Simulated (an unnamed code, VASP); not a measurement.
# Ge4P8O27 (V_O hop (2.5 A)): VASP beside the unnamed code

One calculation is typed for both programs; each brings its own data sets. How far apart do they land? The cell is taken from a series of runs on this material, whose earlier steps may have relaxed, scaled, displaced or heated it; both programs get it as it stands.

Program: the unnamed code. Level of theory: plane waves, with VASP 6.6.1 beside it; HSE06. Results are calculated unless marked as measured.

## Step 1: The structure

The cell holds 39 atoms: 4 Ge, 8 P and 27 O. Cell: a = 7.146 Å, b = 9.188 Å, c = 7.790 Å, α = 89.8°, β = 93.4°, γ = 68.7°. It derives from GeP2O7 (GeP2O7 (P-1)). Nearest the centre at fractional (0.195, 0.657, 0.352): P9 at 0.81 Å, O30 at 1.23 Å, O13 at 2.02 Å, O38 at 2.19 Å, O19 at 2.52 Å, Ge1 at 2.54 Å, O22 at 2.74 Å, P6 at 2.75 Å.

## Step 2: VASP: single point, HSE06

A single point takes one fixed geometry, so differences don't come from the geometry; what else differs is listed under the comparison.

Lines of VASP's logs that name or quote its potential files are left out.

The run reads the wave functions of an earlier VASP run, which isn't shown here.

INCAR

```
SYSTEM = Ge4P8O27
PREC = Accurate
ENCUT = 520
EDIFF = 1E-06
NELM = 100
ISMEAR = 0
SIGMA = 0.01
LREAL = Auto
ALGO = Normal
LHFCALC = .TRUE.
AEXX = 0.25
GGA = PE
HFSCREEN = 0.208
LASPH = .TRUE.
NBANDS = 156
PRECFOCK = Fast
LORBIT = 11
LWAVE = .FALSE.
LCHARG = .FALSE.
ISIF = 2
```

POSCAR

```
Ge4P8O27
1.0
    2.8999991606      6.5314101349     -0.0018195861
   -6.4676804661      6.5259955501     -0.0075578600
   -0.3872511860     -0.3274598715      7.7737894230
Ge P O
4 8 27
Direct
    0.0097068214      0.5019317717      0.4882528498
    0.4969523772      0.0006142835      0.4984126785
    0.9988728137      0.9929996377      0.0034659417
    0.4920479669      0.5005699431      0.9973422762
    0.0690374108      0.1815760376      0.3154431447
    0.5569032866      0.6889083584      0.3044687969
    0.4367695397      0.3138122587      0.6847058283
    0.9313689398      0.8212062230      0.6783060054
    0.1597252771      0.6685540157      0.2502072347
    0.6710207277      0.1892119652      0.2365437235
    0.3260717425      0.8120089417      0.7618675565
    0.8318065231      0.3152219417      0.7626265066
    0.0536853630      0.8435044245      0.1936485273
    0.5841677177      0.3626479643      0.1893755102
    0.4076586441      0.6368896483      0.8024870460
    0.9314633711      0.1428800839      0.8149143220
    0.2187845439      0.0814345003      0.4557939684
    0.7349808565      0.5879458260      0.4227806515
    0.2844051545      0.4192444018      0.5484529878
    0.7759867376      0.9230028338      0.5421869051
    0.8629457630      0.1662385619      0.3670036097
    0.1323535602      0.8466542142      0.6300293290
    0.6399322211      0.3333167883      0.6337041826
    0.4671542077      0.1409141284      0.6757535447
    0.9707606086      0.6469650196      0.6632972052
    0.0447387755      0.3548803924      0.3125712349
    0.5201397336      0.8629042536      0.3185807088
    0.4781279745      0.8558849324      0.6663087812
    0.9712584493      0.3650499611      0.6561740408
    0.3677814573      0.6553026566      0.3702952875
    0.5211550341      0.1452548957      0.3346906704
    0.4040958946      0.3598293388      0.8722695644
    0.8969916048      0.8655551741      0.8660407975
    0.1044266811      0.1215122576      0.1333225673
    0.5757902397      0.6474997499      0.1144880302
    0.2562148389      0.9079709028      0.9217807611
    0.7530386905      0.4205446393      0.9144168437
    0.2375081764      0.5717537373      0.0885528257
    0.7417316191      0.0861905900      0.0816534215
```

KPOINTS

```
Automatic mesh
0
Gamma
1 1 1
0 0 0
```

PAW data sets: Ge_d, P and O (PBE family, release 64).

Started as:

```sh
export OMP_NUM_THREADS=4
mpirun -np 1 vasp_gam
```

Numbers of over 12 decimals in the logs are rounded to 6 here.

The log of the run:

```text
[banner, memory and clock lines left out]
running    1 mpi-ranks, on    1 nodes
[...]
Offloading initialized ...    1 GPUs detected
[...]
LDA part: xc-table for (Slater+PW92), standard interpolation
 found WAVECAR, reading the header
 POSCAR, INCAR and KPOINTS ok, starting setup
[...]
reading WAVECAR
 the WAVECAR file was read successfully
 initial charge from wavefunction
 entering main loop
       N       E                     dE             d eps       ncg     rms          rms(c)
DAV:   1    -0.344314118245E+03   -0.34431E+03   -0.74005E+00   464   0.165E+01    0.467E+00
DAV:   2    -0.344412176027E+03   -0.98058E-01   -0.73003E-01   368   0.299E+00    0.518E+00
DAV:   3    -0.344382181620E+03    0.29994E-01   -0.64061E-02   408   0.950E-01    0.326E+00
DAV:   4    -0.344375268952E+03    0.69127E-02   -0.16560E-02   360   0.396E-01    0.175E+00
[...]
DAV:  10    -0.344372041257E+03    0.69472E-05   -0.28963E-06   264   0.711E-03    0.484E-02
DAV:  11    -0.344372039056E+03    0.22013E-05   -0.14051E-06   224   0.532E-03    0.266E-02
DAV:  12    -0.344372038392E+03    0.66367E-06   -0.61282E-07   216   0.402E-03
   1 F= -.34437204E+03 E0= -.34437204E+03  d E =-.869763E-17
```

From OUTCAR (step 2):

```text
  Total      -15.0469970    -18.5776757    -21.0554576      1.9371122      4.5934067     -3.6763860
  in kB      -50.6987142    -62.5948335    -70.9433669      6.5268237     15.4768298    -12.3870591
  external PRESSURE =     -61.4123049 kB  Pullay stress =       0.0000000 kB

 POSITION                                       TOTAL-FORCE (eV/Angst)
 -----------------------------------------------------------------------------------
     -3.40726      3.17912      3.79176         0.081300     -0.119463      0.124823
      1.24418      3.08660      3.87365        -0.000736     -0.011968     -0.007493
     -3.52702     13.00322      0.01762         0.069418     -0.024523      0.083720
     -2.19681      6.15389      7.74845        -0.095684     -0.055900      0.059082
     -1.09632      1.53258      2.45069         0.092460      0.066202     -0.020581
     -2.95853      8.03348      2.36066        -0.033134      0.100589     -0.015871
     -1.02816      4.67644      5.31959         0.029297     -0.129285      0.002459
     -2.87301     11.22022      5.26511        -0.012144     -0.079710     -0.039343
     -3.95768      5.32428      1.93971        -0.081270      0.115992     -0.228538
      0.63060      5.54005      1.83619        -0.207423     -0.243704      0.037116
     -4.60124      7.17939      5.91587         0.192672      0.230533     -0.035712
      0.07816      7.24028      5.92460         0.154242      0.235649     -0.056557
     -5.37482      5.79194      1.49891         0.497879     -0.026495     -0.076143
     -0.72474      6.12007      1.46836         0.616564     -0.235574     -0.079444
[...]
-----------------------------------------------------------------------------------
    total drift:                               -0.005254     -0.007919      0.013438

  FREE ENERGIE OF THE ION-ELECTRON SYSTEM (eV)
  ---------------------------------------------------
  free  energy   TOTEN  =      -344.3720383919 eV

  energy  without entropy=     -344.3720383919  energy(sigma->0) =     -344.37203839

[... 3 further parts left out ...]
[key lines of the parts left out:]
E-fermi :   0.7746
```

The run ends at a pressure of -6.14 GPa, with forces up to 0.73 eV/Å.

(Continued in part 2 of 2.)

[Lines on the potential files, build, host, timing and source positions are cut from VASP's logs without a mark.]

[Logs are printed without paths, hosts, clocks, repeated set-up lines and the standing remarks that a program may print on its own settings, such as how far it seeks lower states.]

[Hosts, paths, dates, database ids (printed as entryN), source tags and the programs' standing remarks are cut or masked in the printed files.]

[VASP runs that did not converge can be left out without a line of their own.]
